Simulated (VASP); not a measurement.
# ZrTaC2 in VASP: further runs, part 2 of 2

VASP 6.6.1. The steps go on from the part before.

## (4) Single point, PBEsol

The input, INCAR:

```
PREC = Accurate ; ENCUT = 520
EDIFF = 1E-7 ; ISMEAR = -1
SIGMA = 0.1 ; LREAL = False
LASPH = True ; NELM = 60
ALGO = Normal ; ISIF = 2
LWAVE = False ; LCHARG = False
GGA = PS ; NBANDS = 24
```

The input, KPOINTS:

```
Automatic mesh
0
Gamma
  12 12 12
```

The input, POSCAR:

```
ZrTaC2
1.0
    1.6786721722      1.0023847978      5.3319662320
   -1.5538795878      0.9700592802      5.2996407144
    0.0344015727     -1.8132499110      5.2878087537
Zr Ta C
1 1 2
Direct
    0.0000000000      0.0000000000      0.0000000000
    0.5000000000      0.5000000000      0.5000000000
    0.7547232300      0.7547232300      0.7547232300
    0.2452767700      0.2452767700      0.2452767700
```

Potentials or basis: VASP PAW PBE potentials, release 64 (Zr_sv, Ta_pv, C).

Run with:

```bash
$ cat potpaw_PBE.64/Zr_sv/POTCAR potpaw_PBE.64/Ta_pv/POTCAR potpaw_PBE.64/C/POTCAR > POTCAR
$ mpirun -np 1 vasp_std > vasp.out
```

OUTCAR:

```text
PREC = Accurate
   ENCUT = 520
   EDIFF = 1E-7
   ISMEAR = -1
   LREAL = False
   LASPH = True
   NELM = 60
   ISIF = 2
   GGA = PS

 ion  position               nearest neighbor table
   1  0.000  0.000  0.000-   3 2.31   4 2.31   3 2.31   4 2.31   3 2.38   4 2.38   2 3.21   2 3.21
                             2 3.25   2 3.25   2 3.27   2 3.27
   2  0.500  0.500  0.500-   4 2.23   3 2.23   3 2.23   4 2.23   4 2.29   3 2.29   1 3.21   1 3.21
                             1 3.25   1 3.25   1 3.27   1 3.27
   3  0.755  0.755  0.755-   2 2.23   2 2.23   2 2.29   1 2.31   1 2.31   1 2.38
   4  0.245  0.245  0.245-   2 2.23   2 2.23   2 2.29   1 2.31   1 2.31   1 2.38

  LATTYP: Found a triclinic cell.
 ALAT       =     3.2046196489
 B/A-ratio  =     1.0088170682
 C/A-ratio  =     1.7444092524
 COS(alpha) =     0.0123681874
 COS(beta)  =     0.2812776228
 COS(gamma) =     0.4868514552

  Lattice vectors:

 A1 = (   1.5882811605,  -2.7833091912,  -0.0118319607)
 A2 = (   3.2325517600,   0.0323255176,   0.0323255176)
 A3 = (   0.0344015727,  -1.8132499110,   5.2878087537)

Analysis of symmetry for initial positions (statically):
=====================================================================
 Subroutine PRICEL returns:
 Original cell was already a primitive cell.

 Routine SETGRP: Setting up the symmetry group for a
 triclinic supercell.

 Subroutine GETGRP returns: Found  2 space group operations
 (whereof  2 operations were pure point group operations)
 out of a pool of  2 trial point group operations.

The static configuration has the point symmetry S_2 .

Analysis of symmetry for dynamics (positions and initial velocities):
=====================================================================
 Subroutine PRICEL returns:
[... 126 lines left out ...]
   EMIN   =  10.00;   EMAX   =-10.00  energy-range for DOS
   EFERMI =   0.00;   METHOD = LEGACY
   ISMEAR =    -1;   SIGMA  =   0.10  broadening in eV -4-tet -1-fermi 0-gaus
   EFERMI_NEDOS =   21; number of points for ismear=-14 and -15
   IALGO  =     38    algorithm
   IMIX   =      4    mixing-type and parameters
     AMIX     =   0.40;   BMIX     =  1.00
     AMIX_MAG =   1.60;   BMIX_MAG =  1.00
  volume/ion in A,a.u.               =      12.00        80.99
  Fermi-wavevector in a.u.,A,eV,Ry     =   1.415020  2.674001 27.242712  2.002283
  Thomas-Fermi vector in A             =   2.536502
   LORBIT       =      0    0 simple, 1 ext, 2 COOP (PROOUT), +10 PAW based schemes
   GGA     = PS    functional components
   LHFCALC =     F    Hartree Fock is set to
   AEXX    =    0.0000 exact exchange contribution
   IVDW    =     0    specifies the selected vdW correction
   LEPSILON=     F    determine dielectric tensor
   LRPA    =     F    only Hartree local field effects (RPA)
 non-spin polarized calculation
  energy-cutoff  :      520.00
  volume of cell :       48.01
 maximum number of plane-waves:      1314
   NGX = 21   NGY = 21   NGZ = 21

 number of electron      31.0000000 magnetization

 Free energy of the ion-electron system (eV)
  ---------------------------------------------------
  ext. energy  EPLUGINS =         0.00000000
  ---------------------------------------------------
  free energy    TOTEN  =       -44.26070146 eV

  energy without entropy =      -44.22382371  energy(sigma->0) =      -44.24226259

 E-fermi :   9.1255     XC(G=0): -12.7818

 val. band max:        9.1248014977   @ k =   0.0833   0.1667   0.1667
 cond. band min:       9.1276309411   @ k =  -0.1667  -0.0833   0.4167
 fundamental gap:      0.0028294433
 Fermi energy:         9.1254572398

 k-point     1 :       0.0000    0.0000    0.0000
  band No.  band energies     occupation
      1     -39.4344      2.00000
      2     -25.9026      2.00000
      3     -25.7090      2.00000
      4     -25.6746      2.00000
      5     -17.7195      2.00000
      6     -17.2129      2.00000
[... 637 lines left out ...]
     23      14.7063      0.00000
     24      16.4622      0.00000

 [... further k-points ...]

------------------------ aborting loop because EDIFF is reached ----------------------------------------

  FORCE on cell =-STRESS in cart. coord.  units (eV):
  Direction    XX          YY          ZZ          XY          YZ          ZX
  --------------------------------------------------------------------------------------
  -------------------------------------------------------------------------------------
  Total       -1.7014142     -1.3535366     -1.4838260     -1.3161414     -1.2629706     -1.4372267
  in kB      -56.7835586    -45.1733758    -49.5216968    -43.9253377    -42.1507965    -47.9664784
  external PRESSURE =     -50.4928771 kB  Pullay stress =       0.0000000 kB

 VOLUME and BASIS-vectors are now :
 -----------------------------------------------------------------------------
  energy-cutoff  :      520.00
  volume of cell :       48.01
      direct lattice vectors                 reciprocal lattice vectors
     1.678672172  1.002384798  5.331966232     0.307023614  0.174954910  0.057996591
    -1.553879588  0.970059280  5.299640714    -0.311805184  0.181081927  0.064123608
     0.034401573 -1.813249911  5.287808754     0.002915368 -0.357903039  0.066366253

 POSITION                                       TOTAL-FORCE (eV/Angst)
 -----------------------------------------------------------------------------------
      0.00000      0.00000      0.00000         0.000000     -0.000000     -0.000000
      0.07960      0.07960      7.95971         0.000000      0.000000     -0.000000
      0.12015      0.12015     12.01475         0.016774      0.023685     -0.033391
      0.03905      0.03905      3.90466        -0.016774     -0.023685      0.033391
 -----------------------------------------------------------------------------------
    total drift:                                0.000000      0.000000     -0.000000

  FREE ENERGIE OF THE ION-ELECTRON SYSTEM (eV)
  ---------------------------------------------------
  free  energy   TOTEN  =       -44.2607014634 eV

  energy  without entropy=      -44.2238237121  energy(sigma->0) =      -44.24226259
```

It took 74 min on 1 thread of Oxide Virtual Turin-like, shared host; peak memory 1.1 GiB.

Results:

| Property | Result |
| --- | --- |
| Free energy | -44.2607 eV |
| Pressure | -5.0 GPa |
| Largest force | 0.044 eV/Å |
| Band gap on the k mesh | zero (an odd number of electrons rules out a gap without spin polarisation) |

Forces on the atoms (eV/Å):
```
Zr   0.000  0.000  0.000
Ta   0.000  0.000  0.000
C    0.017  0.024 -0.033
C   -0.017 -0.024  0.033
```

Stress tensor (GPa, compression positive):
```
-5.68 -4.39 -4.80
-4.39 -4.52 -4.22
-4.80 -4.22 -4.95
```

Caveat: the cell stands under tension; the PAW data sets were made with another functional, which shifts forces and pressure a little; spin-orbit coupling is left out, which moves the levels of the heavy elements.

## (5) Summary

```tsv
cell	gap on the mesh (eV)	pressure (GPa)	largest force (eV/Å)
a = 5.625 Å, angles 33.4°, 4 atoms	none	-5.5	0.03
a = 5.599, b = 5.634, c = 5.643 Å, angles 33.5, 33.3, 33.4°, 4 atoms	none	-5.4	0.04
a = 5.679, b = 5.607, c = 5.590 Å, angles 33.3, 33.6, 33.3°, 4 atoms	none	-5.0	0.04
```

Alike in all rows: task single point; level PBEsol; potentials or basis VASP PAW PBE potentials, release 64 (Zr_sv, Ta_pv, C); no spin polarisation; k mesh 12 × 12 × 12; cutoff (eV) 520; smearing fermi-dirac 0.1 eV.

Caveats: the cell stands under tension; the PAW data sets were made with another functional, which shifts forces and pressure a little; spin-orbit coupling is left out, which moves the levels of the heavy elements.

Total energies depend on the potentials used, so only differences within one code and one set of settings carry meaning.
